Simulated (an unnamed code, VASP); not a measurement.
## GaN: VASP beside the unnamed code

Aim: how closely do two programs agree when they are given the same cell, functional and k mesh? The cell is taken from a series of VASP runs on this material, whose earlier steps may have relaxed, scaled or displaced it; both programs get it as it stands. Other levels of theory on this material are compared in a session of their own.

Main program and level: unnamed code; plane waves, with VASP 6.6.1 beside it; band structure at LDA.

**1. Set-up**

The structure is tetragonal, space group I4/mmm (No. 139). Conventional cell: a = 3.020 Å, b = 3.020 Å, c = 4.292 Å, α = 90.00°, β = 90.00°, γ = 90.00°. Ga has 6 N at 2.14 to 2.15 Å nearest. Nearest to N lie 6 Ga at 2.14 to 2.15 Å. Farther neighbours and most contacts between anions are not listed.

**2. The unnamed code: band structure, LDA**

The unnamed code runs on its default PAW (the set named soft_2) files.

The same path points are solved in both programs, so levels can be compared one by one.

input.yaml reads:

```yaml
crystal:
  lattice:
    - [0.0, 2.135235, 2.135235]
    - [2.145911175, 0.0, 2.135235]
    - [2.145911175, 2.135235, 0.0]
  atoms:
    - { symbol: Ga, position: [0.0, 0.0, 0.0] }
    - { symbol: "N", position: [0.5, 0.5, 0.5] }
hamiltonian:
  xc: lda
  pseudopotentials: { kind: paw }
kpoints:
  mp_grid: { grid: [12, 12, 12] }
  band_path:
    path:
      - [0.0, 0.0, 0.0]
      - [0.2, 0.0, 0.2]
      - [0.4, 0.0, 0.4]
      - [0.5, 0.0, 0.5]
      - [0.467, -0.033, 0.5]
      - [0.36799, -0.13201, 0.5]
      - [0.26898, -0.23102, 0.5]
      - [0.18515, -0.28118, 0.46634]
      - [0.08416, -0.33168, 0.41584]
      - [0.0, -0.37376, 0.37376]
      - [0.0, -0.22426, 0.22426]
      - [0.0, -0.17442, 0.17442]
      - [0.0, -0.07475, 0.07475]
      - [0.0, 0.06667, 0.06667]
      - [0.0, 0.26667, 0.26667]
      - [0.0, 0.46667, 0.46667]
      - [0.0, 0.46634, 0.53366]
      - [0.0, 0.41584, 0.58416]
      - [0.0, 0.37376, 0.62624]
      - [0.0, 0.22426, 0.57574]
      - [0.0, 0.07475, 0.52525]
      - [0.06667, 0.03333, 0.53333]
      - [0.26667, 0.13333, 0.63333]
      - [0.46667, 0.23333, 0.73333]
      - [0.434, 0.31667, 0.75066]
      - [0.33499, 0.41667, 0.75165]
      - [0.25248, 0.5, 0.75248]
      - [0.15149, 0.5, 0.65149]
      - [0.0505, 0.5, 0.5505]
      - [0.5, 0.03333, 0.53333]
      - [0.5, 0.13333, 0.63333]
      - [0.5, 0.25, 0.75]
    npoints: 1
scf:
  occupations: { method: gaussian, width: 0.02 }
  n_extra_bands: 7
output:
  forces: true
  stress: true
  eigenvalues: true
```

Launch:

```
dft run input.yaml --threads 2 --pin off --max-ram 4608MiB --backend cpu --events-out ev --progress --plain --runs-dir out
```

Numbers of over 12 decimals in the logs are rounded to 6 here.

Log:

```text
scf.n_extra_bands = 7 over 9 filled bands (N_el = 18.0): the run solves 16 bands
Engine: dft, aarch64-unknown-linux-gnu
Pseudopotentials: kind: paw
Pseudopotential: Ga, paw, valence charge 13, recommended cutoff 420 eV (normal), Ga.paw
Pseudopotential: N, paw, valence charge 5, recommended cutoff 420 eV (normal), N.paw
Functional definition: SPW92
  exchange = slater_x
  correlation = pw_c
Crystal: 2 atoms, lattice volume = 19.567 Å³
Basis set: ecut = 420 eV, 363 PW (Γ)
Bands: 16, of which v1, the nominal top of the filled ones, is band 9 counted from 1 (8 counted from 0)
Symmetry: 16 space group operations
Space group: I4/mmm (ITA 139), of the structure as read, at distance tolerance 2.7e-5 Å
k-points: 163 of 1728
Non-local potential: Ga, projectors of the file, l = 0: 2, l = 1: 2, l = 2: 3, l = 3: 1
Non-local potential: N, projectors of the file, l = 0: 2, l = 1: 2, l = 2: 1
PAW form: soft (Blöchl's): semilocal exchange-correlation on the pseudo side does not see the compensation charge
PAW frozen core: Ga, regenerated for the run's functional, and the local potential with it (the file was generated under x = pbe(κ = 0.804, μ = 0.219515), c = pbe(β = 0.066725))
PAW frozen core: N, regenerated for the run's functional, and the local potential with it (the file was generated under x = pbe(κ = 0.804, μ = 0.219515), c = pbe(β = 0.066725))
PAW one-centre angular grid: Ga, 590 points (default); XC on 64 Gauss nodes
PAW one-centre angular grid: N, 110 points (default); XC on 64 Gauss nodes
Initial density: superposition of atomic densities (neutral atoms: chi_scale 0, normalization atom), corrected by the library's trained network
Initial wavefunctions: pseudopotential atomic-orbital guess
Functional: x = slater, c = lda
SCF iter   1: F=—  HF=-4081.160384 eV  |F-HF|=—  |Δ(HF+E_count)|=         —  Δρ=1.35e-2  dr2=3.44e-2  ethr=1.77e-3  ⟨swp⟩=4.6  Hψ=12891  notcnv=0  defer=4
preconditioner: auto → none  [insulator: Δε(μ)=0.024 eV  Ē_g=23.647 eV  σ=0.020 eV  W_gap=0.59  n_scr=8 (ndim 8)  ℏωp=35.6 eV  f_vac=0.000  D(μ)=0.28/eV (n_scr^D=0)  ε∞_Penn≈3.3]
SCF iter   2: F=—  HF=-4081.152178 eV  |F-HF|=—  |Δ(HF+E_count)|=   8.21e-3  Δρ=5.70e-3  dr2=7.13e-3  ethr=1.91e-4  ⟨swp⟩=2.0  Hψ=4622  notcnv=0  defer=381
SCF iter   3: F=—  HF=-4081.150349 eV  |F-HF|=—  |Δ(HF+E_count)|=   1.83e-3  Δρ=1.87e-3  dr2=2.65e-4  ethr=3.96e-5  ⟨swp⟩=2.9  Hψ=4206  notcnv=0  defer=386
SCF iter   4: F=—  HF=-4081.150094 eV  |F-HF|=—  |Δ(HF+E_count)|=   2.56e-4  Δρ=3.84e-4  dr2=1.01e-5  ethr=1.47e-6  ⟨swp⟩=2.0  Hψ=4061  notcnv=0  defer=386
SCF iter   5: F=—  HF=-4081.150093 eV  |F-HF|=—  |Δ(HF+E_count)|=   4.44e-7  Δρ=4.83e-5  dr2=5.21e-7  ethr=5.59e-8  ⟨swp⟩=2.1  Hψ=3682  notcnv=0  defer=386
SCF iter   6: F=-4081.150093 eV  HF=-4081.150093 eV  |F-HF|=1.67e-10  |Δ(HF+E_count)|=   1.65e-7  Δρ=3.05e-6  dr2=9.00e-10  ethr=5.56e-10  ⟨swp⟩=7.0  Hψ=11817  notcnv=0
SCF 1 converged in 6 iterations: F = -4081.150093 eV  dr2 = 9.00e-10
  greatest PAW one-centre occupation: 0.997 electrons in one spin orbital (limit 2), on the Ga atom at site 0 (counted from 0), in its partial waves of l = 2
NSCF: frozen V_eff on 32 k-points
SCF converged after 6 iterations
Free energy (F): -4081.150093 eV
Harris-Foulkes:  -4081.150093 eV  (|F-HF|=1.67e-10)
Internal energy: -4081.150093 eV  (E = F + TS)
E sigma→0 (E₀):  -4081.150093 eV
Fermi energy:    12.281285 eV
--- Per-component energies (eV) ---
  E_band       = 30.020160
  E_kinetic    = 246.188517
  E_local      = -1700.383996  (includes V_loc(G=0)·N_el)
  E_nonlocal   = 479.784044
  E_hartree    = 792.365455
  E_xc         = -127.132733
  E_vxc        = -133.451023  (∫ρ·V_xc dr)
  E_paw        = -2038.241307  (= ΣΔE_a)
  E_vpaw       = -446.848942  (= ΣTr[D̂ρ^β])
  E_aug_tail   = -0.000142  (compensation charges beyond the density's cutoff)
  E_ewald      = -1735.538455
  E_core_change = 1.808524  (= ΣΔE_core)
  E_smearing   = -0.000000  (= −TS)
  E_closure    = -0.000000  (closes the sum)
  Σ components = -4081.150093   (vs F -4081.150093, Δ=0.00e0)
--- Forces (eV/Å), atoms counted from 1 ---
  atom   1  Ga     0.00000000     0.00000000     0.00000000
  atom   2  N      0.00000000     0.00000000     0.00000000
  max |Σ_I F_I| component: 1.66e-29 eV/Å
--- Stress (GPa, compression-positive) ---
      -14.958521       0.000000      -0.000000
        0.000000     -14.367105      -0.000000
       -0.000000      -0.000000     -14.367105
  P = ⅓ Tr σ = -14.5642 GPa (-145.642 kbar)
--- Band table (eV; the first three rows and the last of 163) ---
  k-point 0: bands = [... 5 lower, -1.8650, 11.6928, 11.6928, 11.7376, 14.0666, 26.5318, 26.5716, 26.5716, ... 3 higher]
  k-point 1: bands = [... 5 lower, -1.8737, 10.8002, 11.7072, 11.7354, 14.8234, 24.5624, 25.7811, 25.8801, ... 3 higher]
  k-point 2: bands = [... 5 lower, -1.8761, 9.1880, 11.7541, 11.7725, 15.9493, 22.6505, 24.3594, 24.4744, ... 3 higher]
  k-point 162: bands = [... 5 lower, 1.0647, 7.0001, 7.0001, 7.5851, 16.8311, 21.5290, 22.2018, 22.2018, ... 3 higher]
```

Wall time 3.5 s (2 threads of Arm Neoverse N1, shared host); peak memory 0.31 GiB; 6.3 s of CPU time.

The column dr2 measures how far the density is from self-consistency, as an energy; F and HF (Harris–Foulkes) agree once it is small.

**3. VASP: band structure, LDA**

The same cell, functional (in two slightly different forms), mesh and smearing now go to VASP, with its own data sets and cutoff.

Lines of VASP's logs that name or quote its potential files are left out.

INCAR reads:

```
SYSTEM = GaN
PREC = Accurate
ENCUT = 520
EDIFF = 1E-06
NELM = 100
ISMEAR = 0
SIGMA = 0.02
LREAL = .FALSE.
ALGO = Normal
GGA = CA
NBANDS = 21
LORBIT = 11
LWAVE = .FALSE.
LCHARG = .FALSE.
KPAR = 4
ISIF = 2
```

POSCAR reads:

```
GaN
1.0
    0.0000000000      2.1352350000      2.1352350000
    2.1459111750      0.0000000000      2.1352350000
    2.1459111750      2.1352350000      0.0000000000
Ga N
1 1
Direct
    0.0000000000      0.0000000000      0.0000000000
    0.5000000000      0.5000000000      0.5000000000
```

KPOINTS reads:

```
Automatic mesh
0
Gamma
12 12 12
0 0 0
```

KPOINTS_OPT reads:

```
Line mode
16
Line-mode
Reciprocal
  0.00000000   0.00000000   0.00000000 GAMMA
  0.50000000   0.00000000   0.50000000 X

  0.50000000   0.00000000   0.50000000 X
  0.25248137  -0.24751863   0.50000000 Y

  0.25248137  -0.24751863   0.50000000 Y
  0.00000000  -0.37375931   0.37375931 S

  0.00000000  -0.37375931   0.37375931 S
  0.00000000   0.00000000   0.00000000 GAMMA

  0.00000000   0.00000000   0.00000000 GAMMA
  0.00000000   0.50000000   0.50000000 Z

  0.00000000   0.50000000   0.50000000 Z
  0.00000000   0.37375931   0.62624069 S1

  0.00000000   0.37375931   0.62624069 S1
  0.00000000   0.00000000   0.50000000 N

  0.00000000   0.00000000   0.50000000 N
  0.50000000   0.25000000   0.75000000 P

  0.50000000   0.25000000   0.75000000 P
  0.25248137   0.50000000   0.75248137 Y1

  0.25248137   0.50000000   0.75248137 Y1
  0.00000000   0.50000000   0.50000000 Z

  0.50000000   0.00000000   0.50000000 X
  0.50000000   0.25000000   0.75000000 P
```

The projector-augmented-wave data sets are Ga_d and N (LDA family, release 64).

Launch:

```
mpirun -np 4 vasp_std
```

Log:

```text
[banner, memory and clock lines left out]
running    4 mpi-ranks, on    1 nodes
 distrk:  each k-point on    1 cores,    4 groups
 distr:  one band on    1 cores,    1 groups

 POSCAR found type information on POSCAR GaN
 POSCAR found :  2 types and       2 ions
 LDA part: xc-table for (Slater(with rela. corr.)+CA(PZ))
 , standard interpolation
 POSCAR, INCAR and KPOINTS ok, starting setup
 FFT: planning ... GRIDC
 FFT: planning ... GRID_SOFT
 FFT: planning ... GRID
 WAVECAR not read
 entering main loop
       N       E                     dE             d eps       ncg     rms          rms(c)
DAV:   1     0.981079738099E+02    0.98108E+02   -0.82831E+03  8330   0.160E+03
DAV:   2    -0.686460292206E+01   -0.10497E+03   -0.95262E+02  7128   0.326E+02
DAV:   3    -0.147164679451E+02   -0.78519E+01   -0.77714E+01  7885   0.645E+01
DAV:   4    -0.147957264126E+02   -0.79258E-01   -0.79234E-01  7819   0.669E+00
DAV:   5    -0.147962121808E+02   -0.48577E-03   -0.48576E-03  8061   0.524E-01    0.702E+00
DAV:   6    -0.130884523199E+02    0.17078E+01   -0.30436E+00 10101   0.299E+01    0.239E+00
DAV:   7    -0.130575030500E+02    0.30949E-01   -0.17583E-01  7455   0.387E+00    0.149E+00
DAV:   8    -0.130333099133E+02    0.24193E-01   -0.50426E-02  8307   0.169E+00    0.643E-01
DAV:   9    -0.130306979364E+02    0.26120E-02   -0.55361E-03  7613   0.959E-01    0.152E-01
DAV:  10    -0.130306688483E+02    0.29088E-04   -0.47702E-04  8107   0.145E-01    0.115E-01
DAV:  11    -0.130306565532E+02    0.12295E-04   -0.17088E-05  8020   0.299E-02    0.210E-02
DAV:  12    -0.130306564490E+02    0.10421E-06   -0.25878E-07  5991   0.511E-03
   1 F= -.13030656E+02 E0= -.13030656E+02  d E =-.557661E-11
 Start KPOINTS_OPT (optional k-point list driver)
k-point batch [1-163\176]
       N       E                     dE             ncg
DAV:   1     0.830919698841E+04   -0.11296E+06     8470
DAV:   2    -0.848427597959E+04   -0.16793E+05     7124
DAV:   3    -0.976275157532E+04   -0.12785E+04     8050
DAV:   4    -0.977609242207E+04   -0.13341E+02     7963
DAV:   5    -0.977617102536E+04   -0.78603E-01     8108
DAV:   6    -0.977617258594E+04   -0.15606E-02     8356
DAV:   7    -0.977617262557E+04   -0.39634E-04     8099
DAV:   8    -0.977617262656E+04   -0.98447E-06     6248
k-point batch [164-176\176]
       N       E                     dE             ncg
DAV:   1     0.115767728634E+06   -0.10746E+05      662
DAV:   2     0.114473249588E+06   -0.12945E+04      554
DAV:   3     0.114382208146E+06   -0.91041E+02      667
DAV:   4     0.114381340128E+06   -0.86802E+00      634
DAV:   5     0.114381334540E+06   -0.55880E-02      658
DAV:   6     0.114381334421E+06   -0.11881E-03      683
DAV:   7     0.114381334418E+06   -0.31612E-05      637
DAV:   8     0.114381334418E+06   -0.73924E-07      583
```

From OUTCAR (step 3):

```text
ion  position               nearest neighbor table
   1  0.000  0.000  0.000-   2 2.14   2 2.14   2 2.14   2 2.14   2 2.15   2 2.15
   2  0.500  0.500  0.500-   1 2.14   1 2.14   1 2.14   1 2.14   1 2.15   1 2.15

  LATTYP: Found a body centered tetragonal cell.
 ALAT       =     3.0196782959
 C/A-ratio  =     1.4212846302

 Subroutine GETGRP returns: Found 16 space group operations
 (whereof 16 operations were pure point group operations)

The static configuration has the point symmetry D_4h.

 Found    163 irreducible k-points:

   k-points           NKPTS =    163   k-points in BZ     NKDIM =    163   number of bands    NBANDS=     21

   dimension x,y,z NGX =    24 NGY =   24 NGZ =   24
   dimension x,y,z NGXF=    48 NGYF=   48 NGZF=   48

   ENCUT  =  520.0 eV  38.22 Ry    6.18 a.u.   5.61  5.63  5.63*2*pi/ulx,y,z

   NELECT =      18.0000    total number of electrons

 k-points in reciprocal lattice and weights: Automatic mesh
   0.00000000  0.00000000  0.00000000       0.001
   0.08333333 -0.00000000 -0.00000000       0.005
   0.16666667 -0.00000000 -0.00000000       0.005
   0.25000000  0.00000000  0.00000000       0.005
   0.33333333 -0.00000000 -0.00000000       0.005
   0.41666667 -0.00000000 -0.00000000       0.005
   0.50000000  0.00000000  0.00000000       0.002
   0.08333333  0.08333333  0.00000000       0.002
   0.16666667  0.08333333  0.00000000       0.009
[...]
-0.08333333  0.50000000  0.41666667       0.002
   0.00000000  0.50000000  0.50000000       0.001

 average (electrostatic) potential at core
       1 -63.3443       2 -59.9647

 E-fermi :   7.3201

 k-point     1 :       0.0000    0.0000    0.0000
  band No.  band energies     occupation
    ...
      5      -6.7916      2.00000
      6      -6.7852      2.00000
      7       6.7255      2.00000
      8       6.7255      2.00000
      9       6.7717      2.00000
     10       9.1278      0.00000
     11      21.6500      0.00000
     12      21.6899      0.00000
     13      21.6899      0.00000
     14      22.1182      0.00000
    ...

 k-point     2 :       0.0833   -0.0000   -0.0000
  band No.  band energies     occupation
    ...
      5      -6.7997      2.00000
      6      -6.7939      2.00000
      7       5.8386      2.00000
      8       6.7409      2.00000
      9       6.7688      2.00000
     10       9.8796      0.00000
     11      19.6201      0.00000
     12      20.8476      0.00000
     13      20.9487      0.00000
     14      22.4219      0.00000
    ...

 k-point     3 :       0.1667   -0.0000   -0.0000
  band No.  band energies     occupation
    ...
      5      -6.7983      2.00000
      6      -6.7960      2.00000
      7       4.2280      2.00000
      8       6.7877      2.00000
      9       6.8059      2.00000
     10      11.0016      0.00000
     11      17.6908      0.00000
     12      19.4066      0.00000
     13      19.5223      0.00000
     14      22.2526      0.00000
    ...

  Total       -1.6901364     -1.6126705     -1.6126705      0.0000000      0.0000000     -0.0000000
  in kB     -138.3882535   -132.0453585   -132.0453585      0.0000000      0.0000000     -0.0000000
  external PRESSURE =    -134.1596568 kB  Pullay stress =       0.0000000 kB

  energy-cutoff  :      520.00
  volume of cell :       19.57
      direct lattice vectors                 reciprocal lattice vectors
     0.000000000  2.135235000  2.135235000    -0.233001256  0.234166263  0.234166263
     2.145911175  0.000000000  2.135235000     0.233001256 -0.234166263  0.234166263
     2.145911175  2.135235000  0.000000000     0.233001256  0.234166263 -0.234166263

 POSITION                                       TOTAL-FORCE (eV/Angst)
 -----------------------------------------------------------------------------------
      0.00000      0.00000      0.00000         0.000000      0.000000      0.000000
      2.14591      2.13524      2.13524         0.000000     -0.000000      0.000000
 -----------------------------------------------------------------------------------
    total drift:                                0.000000     -0.000000     -0.000000

  FREE ENERGIE OF THE ION-ELECTRON SYSTEM (eV)
  ---------------------------------------------------
  free  energy   TOTEN  =       -13.0306564490 eV

  energy  without entropy=      -13.0306564490  energy(sigma->0) =      -13.03065645

 total charge
# of ion       s       p       d       tot
------------------------------------------
    1        0.728   0.718  10.172  11.617
    2        1.229   2.428   0.000   3.657
--------------------------------------------------
tot          1.957   3.146  10.172  15.274

[... 3 further parts left out ...]
```

Within 0.02 Å the cell has space group Fm-3m; at a tight tolerance a small distortion makes it I4/mmm.

**4. Differences**

Known differences besides the potentials themselves: the two LDA forms differ slightly; the cutoff is 420 eV in the unnamed code and 520 eV in VASP; VASP's log shows a relativistic correction to its local exchange, the unnamed code's none. Total energies have different zeros and are not compared.

The two programs side by side:

```tsv
quantity	unnamed code	VASP	difference
pressure (GPa)	-14.56	-13.42	-1.15
pressure without the unnamed code's Pulay correction (GPa)	-15.30	-13.42	-1.88
gap over the path points (eV)	0.140	0.160	-0.020
```

Levels at points of the path, from each program's valence-band top (eV; 3 filled, then empty):

```tsv
k (reciprocal lattice)	unnamed code	VASP
0.000 0.000 0.000	-0.52 -0.52 -0.47 1.85 14.32	-0.52 -0.52 -0.47 1.88 14.40
0.200 0.000 0.200	-3.08 -1.41 -1.35 4.66 8.94	-3.07 -1.41 -1.35 4.68 8.95
0.400 0.000 0.400	-5.93 -2.78 -2.71 0.88 7.97	-5.93 -2.78 -2.71 0.90 7.97
0.500 0.000 0.500	-6.91 -3.00 -2.93 0.14 7.69	-6.92 -3.01 -2.94 0.16 7.69
0.467 -0.033 0.500	-6.87 -3.13 -2.99 0.35 7.75	-6.88 -3.14 -3.00 0.37 7.75
0.368 -0.132 0.500	-6.38 -4.13 -3.77 2.45 8.59	-6.39 -4.13 -3.77 2.46 8.59
0.269 -0.231 0.500	-5.41 -4.96 -4.67 4.59 9.52	-5.41 -4.97 -4.66 4.61 9.52
0.185 -0.281 0.466	-5.52 -5.31 -4.04 4.46 9.17	-5.53 -5.31 -4.04 4.48 9.18
0.084 -0.332 0.416	-5.87 -5.64 -2.62 3.40 8.78	-5.87 -5.64 -2.62 3.41 8.78
0.000 -0.374 0.374	-5.96 -5.73 -2.03 2.86 8.68	-5.97 -5.73 -2.04 2.87 8.69
```

Among the levels compared at these points, filled levels agree within 9 meV and empty ones within 84 meV. The unnamed code's pressure holds a Pulay correction of 0.74 GPa; VASP's holds none.

**5. What the set-up changes**

Further runs change the set-up of one program: the unnamed code's method, potentials or start, or VASP's data sets, cutoff or form of LDA. The table gives the unnamed code less VASP for each quantity, since a change that brings one quantity closer may part another.

```tsv
run	pressure (GPa)	gap over the path points (eV)	pressure without the unnamed code's Pulay correction (GPa)
as above	-1.1	-0.020	-1.9
cores kept as stored	-1.00	-0.020	-1.7
The unnamed code's all-electron LAPW method	-0.98	-0.027	
The unnamed code's larger PAW set (cutoff 1300 eV)	-0.98	-0.026	
norm-conserving potentials (cutoff 1143 eV)	-1.4	-0.013
```

Wall times of the further runs, in the table's order: the unnamed code 3.3 s, the unnamed code 32 s, the unnamed code 22 s and the unnamed code 12 s, on 2 threads of Arm Neoverse N1, shared host.

**6. Outcome**

```yaml
difference_in_pressure_band_structure_lda: -1.1 GPa
```

**Reading.** The difference in pressure is -1.1 GPa (band structure, LDA), beyond the 1 GPa picked in this series as the mark of a large difference. Band structure, LDA, the unnamed code's all-electron LAPW method: the difference in gap over the path points goes from -0.020 to -0.027 eV. Band structure, LDA, the unnamed code's larger PAW set (cutoff 1300 eV): the difference in gap over the path points goes from -0.020 to -0.026 eV. Band structure, LDA, norm-conserving potentials (cutoff 1143 eV): the difference in pressure goes from -1.1 to -1.4 GPa; the difference in gap over the path points goes from -0.020 to -0.013 eV. 14 further runs of this series are not shown here. How closely two codes agree says nothing of how well the functional describes the real material.

[Lines on the potential files, build, host, timing and source positions are cut from VASP's logs without a mark.]

[Logs are printed without paths, hosts, clocks, repeated set-up lines and the standing remarks that a program may print on its own settings, such as how far it seeks lower states.]

[Hosts, paths, dates, database ids (printed as entryN), source tags and the programs' standing remarks are cut or masked in the printed files.]
